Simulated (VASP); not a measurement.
# What goes wrong when the gap of Cu2O (Cuprite) is computed with a bad input, part 2 of 2

Some runs for the gap of Cu2O (Cuprite) get a fault in the input on purpose. Which of them show, and how? The starting structure is a measured crystal structure from the Crystallography Open Database. Cell and atoms stay as given unless a step says otherwise.

VASP 6.6.1.

Results so far: reference 0.529 eV; a k mesh far too coarse and no band path 0.539 eV.

### 6. Bands with a wide metal-type smearing

Level of this step: LDA; plane waves and PAW (Cu, O) (VASP).

A slip made on purpose: a wide metal-type smearing. Against step 2 the input has ISMEAR = 1 and SIGMA = 1 (also changed: NELM).

INCAR

```
SYSTEM = Cu2O
PREC = Accurate
ENCUT = 460
EDIFF = 1E-06
NELM = 60
ISMEAR = 1
SIGMA = 1
LREAL = .FALSE.
ALGO = Normal
GGA = CA
NBANDS = 44
LORBIT = 11
LWAVE = .FALSE.
LCHARG = .FALSE.
KPAR = 4
LASPH = .TRUE.
```

POSCAR

```
Cu2O
1.0
    4.2696000000      0.0000000000      0.0000000000
    0.0000000000      4.2696000000      0.0000000000
    0.0000000000      0.0000000000      4.2696000000
Cu O
4 2
Direct
    0.7500000000      0.2500000000      0.7500000000
    0.2500000000      0.7500000000      0.7500000000
    0.7500000000      0.7500000000      0.2500000000
    0.2500000000      0.2500000000      0.2500000000
    0.5000000000      0.5000000000      0.5000000000
    0.0000000000      0.0000000000      0.0000000000
```

KPOINTS

```
Automatic mesh
0
Gamma
6 6 6
0 0 0
```

KPOINTS_OPT

```
Line mode
8
Line-mode
Reciprocal
  0.00000000   0.00000000   0.00000000 GAMMA
  0.00000000   0.50000000   0.00000000 X

  0.00000000   0.50000000   0.00000000 X
  0.50000000   0.50000000   0.00000000 M

  0.50000000   0.50000000   0.00000000 M
  0.00000000   0.00000000   0.00000000 GAMMA

  0.00000000   0.00000000   0.00000000 GAMMA
  0.50000000   0.50000000   0.50000000 R

  0.50000000   0.50000000   0.50000000 R
  0.00000000   0.50000000   0.00000000 X

  0.50000000   0.50000000   0.00000000 M
  0.50000000   0.50000000   0.50000000 R
```

The projector-augmented-wave data sets are Cu and O (LDA family, release 64).

On the command line:

```console
$ mpirun -np 4 vasp_std
```

Log:

```text
[... set-up lines as in an earlier step ...]
 entering main loop
       N       E                     dE             d eps       ncg     rms          rms(c)
DAV:   1     0.538176747843E+03    0.53818E+03   -0.21820E+04  1772   0.187E+03
DAV:   2     0.590332575096E+02   -0.47914E+03   -0.44290E+03  1760   0.395E+02
DAV:   3    -0.326757957935E+02   -0.91709E+02   -0.85568E+02  1940   0.184E+02
DAV:   4    -0.381059084509E+02   -0.54301E+01   -0.53606E+01  2464   0.557E+01
[...]
DAV:  12    -0.322709680779E+02    0.14706E-04   -0.85832E-05  2332   0.107E-01    0.136E-02
DAV:  13    -0.322709672730E+02    0.80490E-06   -0.24437E-05  2512   0.673E-02    0.376E-03
DAV:  14    -0.322709671676E+02    0.10544E-06   -0.14164E-06  1216   0.167E-02
   1 F= -.32270967E+02 E0= -.32494283E+02  d E =0.669948E+00
 Start KPOINTS_OPT (optional k-point list driver)
k-point batch [1-20\48]
       N       E                     dE             ncg
DAV:   1     0.113546747098E+05   -0.10029E+05     1776
DAV:   2     0.215995529635E+04   -0.91947E+04     1760
DAV:   3     0.394579866230E+03   -0.17654E+04     1928
DAV:   4     0.282956703632E+03   -0.11162E+03     2324
[...]
DAV:   8     0.281382277936E+03   -0.64486E-04     1972
DAV:   9     0.281382274258E+03   -0.36772E-05     1536
DAV:  10     0.281382273859E+03   -0.39926E-06     1144
[...]
k-point batch [41-48\48]
       N       E                     dE             ncg
DAV:   1     0.246446720796E+05   -0.97700E+04      724
DAV:   2     0.209688118225E+05   -0.36759E+04      704
DAV:   3     0.202777246945E+05   -0.69109E+03      772
DAV:   4     0.202394434012E+05   -0.38281E+02      924
[...]
DAV:   8     0.202389109187E+05   -0.30429E-04      812
DAV:   9     0.202389109170E+05   -0.17015E-05      636
DAV:  10     0.202389109169E+05   -0.18087E-06      472
```

It took 59 s on 4 MPI ranks of AMD EPYC 7R43, shared host; peak memory 0.67 GiB; 3.9 min of CPU time.

OUTCAR, selected parts (step 6):

```text
  Total       -4.9140306     -4.9140306     -4.9140306     -0.0000000      0.0000000      0.0000000
  in kB     -101.1548873   -101.1548873   -101.1548873     -0.0000000      0.0000000      0.0000000
  external PRESSURE =    -101.1548873 kB  Pullay stress =       0.0000000 kB

 POSITION                                       TOTAL-FORCE (eV/Angst)
 -----------------------------------------------------------------------------------
      3.20220      1.06740      3.20220         0.000000      0.000000     -0.000000
      1.06740      3.20220      3.20220        -0.000000     -0.000000      0.000000
      3.20220      3.20220      1.06740        -0.000000     -0.000000     -0.000000
      1.06740      1.06740      1.06740         0.000000      0.000000      0.000000
      2.13480      2.13480      2.13480         0.000000     -0.000000     -0.000000
      0.00000      0.00000      0.00000         0.000000     -0.000000     -0.000000
 -----------------------------------------------------------------------------------
    total drift:                                0.000000      0.000000      0.000000

  FREE ENERGIE OF THE ION-ELECTRON SYSTEM (eV)
  ---------------------------------------------------
  free  energy   TOTEN  =       -32.2709671676 eV

  energy  without entropy=      -32.9409147864  energy(sigma->0) =      -32.49428304

[... 2 parts as in an earlier step ...]

[... 1 further part left out ...]
[key lines of the parts left out:]
E-fermi :   4.5032
```

With a wide metal-type smearing the gap is 0.522 eV, -0.007 eV from the reference.

### 7. Comparison

```
                                     run            ended  gap (eV)  change (eV)  core minutes
                               reference        converged     0.529            -           2.2
  a fixed density without a density file  stopped by VASP         -            -          0.36
a k mesh far too coarse and no band path        converged     0.539         0.01          0.24
                          no empty bands        converged         -            -          1.47
              a wide metal-type smearing        converged     0.522       -0.007          3.93
```

Core minutes are wall time times ranks of the run shown, on a shared host.

### 8. Outcome

```json
{
  "reference gap": "0.529 eV",
  "gap with a k mesh far too coarse and no band path": "0.539 eV",
  "gap with a wide metal-type smearing": "0.522 eV",
  "run with a fixed density without a density file": "stopped by VASP",
  "run with no empty bands": "converged"
}
```

What this shows: VASP stopped by itself in the run with a fixed density without a density file. The run without empty bands converged, and still can't show a gap. Finished, but with signs in the output that stand out against the reference: a k mesh far too coarse and no band path, with the gap changed by +0.01 eV (signs: a stress that differs by up to 17.8 GPa); a wide metal-type smearing, with the gap changed by -0.01 eV (signs: a stress that differs by up to 1.4 GPa and a large entropy term in the energy). Further runs on this material are not shown.

[Lines on the potential files, build, host, timing and source positions are cut from VASP's logs without a mark.]

[Logs are printed without paths, hosts, clocks, repeated set-up lines and the standing remarks that a program may print on its own settings, such as how far it seeks lower states.]

[Hosts, paths, dates, database ids (printed as entryN), source tags and the programs' standing remarks are cut or masked in the printed files.]
